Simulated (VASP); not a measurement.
# Y2H2C (P-3m1) in VASP: single point with PBEsol

Aim: the single point of Y2H2C with PBEsol.

Everything below comes from runs of VASP 6.6.1. Logs are shortened: lines on timing, memory, paths and dates and some standing lists are left out, and cuts for length are marked.

## (1) The cell of the first run

Symmetry: P-3m1, No. 164, trigonal system. Conventional cell: a = 3.656 Å, b = 3.656 Å, c = 5.997 Å, α = 90.00°, β = 90.00°, γ = 120.00°. Within 3.0 Å of Y (site symmetry 3m) lie 4 H at 2.28 to 2.33 Å and 3 C at 2.51 Å. H (site symmetry 3m) has 4 Y at 2.28 to 2.33 Å and 3 H at 2.47 Å within 3.0 Å. Within 3.3 Å of C (site symmetry -3m) lie 6 Y at 2.51 Å and 6 H at 3.16 Å.

## (2) Single point, PBEsol

File INCAR:

```
SYSTEM = Y2H2C
ALGO = Normal ; EDIFF = 1E-6
ENCUT = 520 ; GGA = PS
ISIF = 2 ; ISMEAR = 0
LASPH = .True. ; LCHARG = .True.
LELF = .True. ; LREAL = .False.
LVHAR = .True. ; LWAVE = .False.
NBANDS = 22 ; NELM = 60
PREC = Accurate ; SIGMA = 0.15
```

File KPOINTS:

```
k-points
0
Gamma
  18 18 10
  0 0 0
```

File POSCAR:

```
Y2H2C
1.0
    3.6555989322      0.0000000000      0.0000000000
   -1.8277994661      3.1658415413      0.0000000000
    0.0000000000      0.0000000000      5.9973000000
Y H C
2 2 1
Direct
    0.3333333333      0.6666666667      0.2265000000
    0.6666666667      0.3333333333      0.7735000000
    0.3333333333      0.6666666667      0.6070000000
    0.6666666667      0.3333333333      0.3930000000
    0.0000000000      0.0000000000      0.0000000000
```

Potentials or basis: VASP PAW PBE potentials, release 64 (Y_sv, H, C).

Run with:

```console
cat potpaw_PBE.64/Y_sv/POTCAR potpaw_PBE.64/H/POTCAR potpaw_PBE.64/C/POTCAR > POTCAR
mpirun -np 1 vasp_std > vasp.out
```

OUTCAR:

```text
SYSTEM = Y2H2C
   EDIFF = 1E-6
   ENCUT = 520
   GGA = PS
   ISIF = 2
   ISMEAR = 0
   LASPH = .True.
   LREAL = .False.
   NELM = 60
   PREC = Accurate

 ion  position               nearest neighbor table
   1  0.333  0.667  0.227-   3 2.28   4 2.33   4 2.33   4 2.33   5 2.51   5 2.51   5 2.51   2 3.44
                             2 3.44   2 3.44   2 3.90   2 3.90   2 3.90
   2  0.667  0.333  0.773-   4 2.28   3 2.33   3 2.33   3 2.33   5 2.51   5 2.51   5 2.51   1 3.44
                             1 3.44   1 3.44   1 3.90   1 3.90   1 3.90
   3  0.333  0.667  0.607-   1 2.28   2 2.33   2 2.33   2 2.33
   4  0.667  0.333  0.393-   2 2.28   1 2.33   1 2.33   1 2.33
   5  0.000  0.000  0.000-   1 2.51   2 2.51   1 2.51   2 2.51   2 2.51   1 2.51

  LATTYP: Found a hexagonal cell.
 ALAT       =     3.6555989322
 C/A-ratio  =     1.6405793172

  Lattice vectors:

 A1 = (   3.6555989322,   0.0000000000,   0.0000000000)
 A2 = (  -1.8277994661,   3.1658415413,   0.0000000000)
 A3 = (   0.0000000000,   0.0000000000,   5.9973000000)

Analysis of symmetry for initial positions (statically):
=====================================================================
 Subroutine PRICEL returns:
 Original cell was already a primitive cell.

 Routine SETGRP: Setting up the symmetry group for a
 hexagonal supercell.

 Subroutine GETGRP returns: Found 12 space group operations
 (whereof 12 operations were pure point group operations)
 out of a pool of 24 trial point group operations.

The static configuration has the point symmetry D_3d.

Analysis of symmetry for dynamics (positions and initial velocities):
=====================================================================
 Subroutine PRICEL returns:
 Original cell was already a primitive cell.

 Routine SETGRP: Setting up the symmetry group for a
 hexagonal supercell.

 Subroutine GETGRP returns: Found 12 space group operations
 (whereof 12 operations were pure point group operations)
 out of a pool of 24 trial point group operations.

The dynamic configuration has the point symmetry D_3d.

 Subroutine INISYM returns: Found 12 space group operations
 (whereof 12 operations are pure point group operations),
 and found     1 'primitive' translations

----------------------------------------------------------------------------------------

                                     Primitive cell
[... 96 lines left out ...]
   NELM   =     60;   NELMIN=  2; NELMDL= -5     # of ELM steps
   EDIFF  = 0.1E-05   stopping-criterion for ELM
   LREAL  =      F    real-space projection
   EDIFFG = 0.1E-04   stopping-criterion for IOM
   NSW    =      0    number of steps for IOM
   IBRION =     -1    ionic relax: 0-MD 1-quasi-New 2-CG
   NFREE  =      0    steps in history (QN), initial steepest desc. (CG)
   ISIF   =      2    stress and relaxation
   ISYM   =      2    0-nonsym 1-usesym 2-fastsym
   POTIM  = 0.5000    time-step for ionic-motion
   TEBEG  =    0.0;   TEEND  =   0.0 temperature during run
   PSTRESS=    0.0 pullay stress
   NELECT =      28.0000    total number of electrons
   NUPDOWN=      -1.0000    fix difference up-down
   EMIN   =  10.00;   EMAX   =-10.00  energy-range for DOS
   EFERMI =   0.00;   METHOD = LEGACY
   ISMEAR =     0;   SIGMA  =   0.15  broadening in eV -4-tet -1-fermi 0-gaus
   EFERMI_NEDOS =   21; number of points for ismear=-14 and -15
   IALGO  =     38    algorithm
   IMIX   =      4    mixing-type and parameters
     AMIX     =   0.40;   BMIX     =  1.00
     AMIX_MAG =   1.60;   BMIX_MAG =  1.00
  volume/ion in A,a.u.               =      13.88        93.68
  Fermi-wavevector in a.u.,A,eV,Ry     =   1.209650  2.285907 19.908763  1.463253
  Thomas-Fermi vector in A             =   2.345221
   LORBIT       =      0    0 simple, 1 ext, 2 COOP (PROOUT), +10 PAW based schemes
   GGA     = PS    functional components
   LHFCALC =     F    Hartree Fock is set to
   AEXX    =    0.0000 exact exchange contribution
   IVDW    =     0    specifies the selected vdW correction
   LEPSILON=     F    determine dielectric tensor
   LRPA    =     F    only Hartree local field effects (RPA)
 non-spin polarized calculation
 Gauss-broadening in eV      SIGMA  =   0.15
  energy-cutoff  :      520.00
  volume of cell :       69.41
 maximum number of plane-waves:      1888
   NGX = 13   NGY = 13   NGZ = 23

 number of electron      28.0000000 magnetization

 Free energy of the ion-electron system (eV)
  ---------------------------------------------------
  ext. energy  EPLUGINS =         0.00000000
  ---------------------------------------------------
  free energy    TOTEN  =       -32.77492201 eV

  energy without entropy =      -32.76939533  energy(sigma->0) =      -32.77215867

 E-fermi :   2.8742     XC(G=0): -10.3294

 val. band max:        2.8453154440   @ k =   0.4444   0.0000   0.0000
 cond. band min:       2.8884094821   @ k =   0.0556  -0.0000   0.2000
 fundamental gap:      0.0430940381
 Fermi energy:         2.8741536603

 k-point     1 :       0.0000    0.0000    0.0000
  band No.  band energies     occupation
      1     -38.3831      2.00000
      2     -38.3111      2.00000
      3     -18.8181      2.00000
      4     -18.2561      2.00000
      5     -18.2561      2.00000
      6     -18.1811      2.00000
[... 589 lines left out ...]
     21       8.8614      0.00000
     22       9.3844      0.00000

 [... further k-points ...]

------------------------ aborting loop because EDIFF is reached ----------------------------------------

  FORCE on cell =-STRESS in cart. coord.  units (eV):
  Direction    XX          YY          ZZ          XY          YZ          ZX
  --------------------------------------------------------------------------------------
  -------------------------------------------------------------------------------------
  Total       -1.1749802     -1.1749802     -1.2721745      0.0000000      0.0000000     -0.0000000
  in kB      -27.1229954    -27.1229954    -29.3666076      0.0000000      0.0000000     -0.0000000
  external PRESSURE =     -27.8708661 kB  Pullay stress =       0.0000000 kB

 VOLUME and BASIS-vectors are now :
 -----------------------------------------------------------------------------
  energy-cutoff  :      520.00
  volume of cell :       69.41
      direct lattice vectors                 reciprocal lattice vectors
     3.655598932  0.000000000  0.000000000     0.273552985  0.157935890  0.000000000
    -1.827799466  3.165841541  0.000000000     0.000000000  0.315871779  0.000000000
     0.000000000  0.000000000  5.997300000     0.000000000  0.000000000  0.166741700

 POSITION                                       TOTAL-FORCE (eV/Angst)
 -----------------------------------------------------------------------------------
     -0.00000      2.11056      1.35839        -0.000000      0.000000     -0.227458
      1.82780      1.05528      4.63891         0.000000     -0.000000      0.227458
     -0.00000      2.11056      3.64036         0.000000     -0.000000      0.101770
      1.82780      1.05528      2.35694        -0.000000      0.000000     -0.101770
      0.00000      0.00000      0.00000        -0.000000      0.000000      0.000000
 -----------------------------------------------------------------------------------
    total drift:                                0.000000     -0.000000      0.000000

  FREE ENERGIE OF THE ION-ELECTRON SYSTEM (eV)
  ---------------------------------------------------
  free  energy   TOTEN  =       -32.7749220067 eV

  energy  without entropy=      -32.7693953327  energy(sigma->0) =      -32.77215867
```

OSZICAR:

```text
N       E                     dE             d eps       ncg     rms          rms(c)
DAV:   1     0.107968188120E+03    0.10797E+03   -0.14019E+04 14536   0.123E+03
DAV:   2    -0.278384311847E+02   -0.13581E+03   -0.13011E+03 18212   0.275E+02
DAV:   3    -0.377917803610E+02   -0.99533E+01   -0.98927E+01 23786   0.520E+01
DAV:   4    -0.382681752777E+02   -0.47639E+00   -0.47591E+00 20378   0.101E+01
DAV:   5    -0.382749192761E+02   -0.67440E-02   -0.67437E-02 20864   0.123E+00    0.443E+01
DAV:   6    -0.331059654048E+02    0.51690E+01   -0.29994E+01 16978   0.212E+01    0.350E+01
DAV:   7    -0.328359110029E+02    0.27005E+00   -0.33705E+00 17628   0.769E+00    0.225E+01
DAV:   8    -0.328206636918E+02    0.15247E-01   -0.89758E-01 21460   0.462E+00    0.647E+00
DAV:   9    -0.327763825508E+02    0.44281E-01   -0.21031E-01 17930   0.208E+00    0.228E+00
DAV:  10    -0.327751716991E+02    0.12109E-02   -0.26701E-02 21182   0.899E-01    0.271E-01
DAV:  11    -0.327749897833E+02    0.18192E-03   -0.28256E-03 18080   0.277E-01    0.197E-01
DAV:  12    -0.327749189960E+02    0.70787E-04   -0.50744E-04 22212   0.130E-01    0.633E-02
DAV:  13    -0.327749220365E+02   -0.30406E-05   -0.55047E-05 20970   0.404E-02    0.455E-02
DAV:  14    -0.327749220067E+02    0.29835E-07   -0.34154E-06 16322   0.123E-02
   1 F= -.32774922E+02 E0= -.32772159E+02  d E =-.552667E-02
```

stdout:

```text
POSCAR found type information on POSCAR Y H C
 POSCAR found :  3 types and       5 ions
 scaLAPACK will be used
 -----------------------------------------------------------------------------
|                                                                             |
|                                                                             |
|     You enforced a specific xc type in the INCAR file but a different       |
|     I HOPE YOU KNOW WHAT YOU ARE DOING!                                     |
|                                                                             |
 -----------------------------------------------------------------------------

 LDA part: xc-table for (Slater+PW92), standard interpolation
 POSCAR, INCAR and KPOINTS ok, starting setup
 FFT: planning ... GRIDC
 FFT: planning ... GRID_SOFT
 FFT: planning ... GRID
 WAVECAR not read
 entering main loop
```

Wall time 6.1 min (1 thread of AMD EPYC 7R13 (Zen 3), shared host); peak memory 0.57 GiB.

Results:

* Free energy: -32.7749 eV
* Pressure: -2.8 GPa
* Largest force: 0.227 eV/Å
* Band gap on the k mesh: zero (bands 14 and 15 overlap by 1.04 eV)

Forces in eV/Å, atoms in the order of the input:
```
Y    0.000  0.000 -0.227
Y    0.000  0.000  0.227
H    0.000  0.000  0.102
H    0.000  0.000 -0.102
C    0.000  0.000  0.000
```

Stress tensor (GPa, compression positive):
```
-2.71  0.00  0.00
 0.00 -2.71  0.00
 0.00  0.00 -2.94
```

Caveat: the PAW data sets were made with another functional, which shifts forces and pressure a little.

The gap in the log of VASP goes by the Fermi energy; the results here count the filled bands.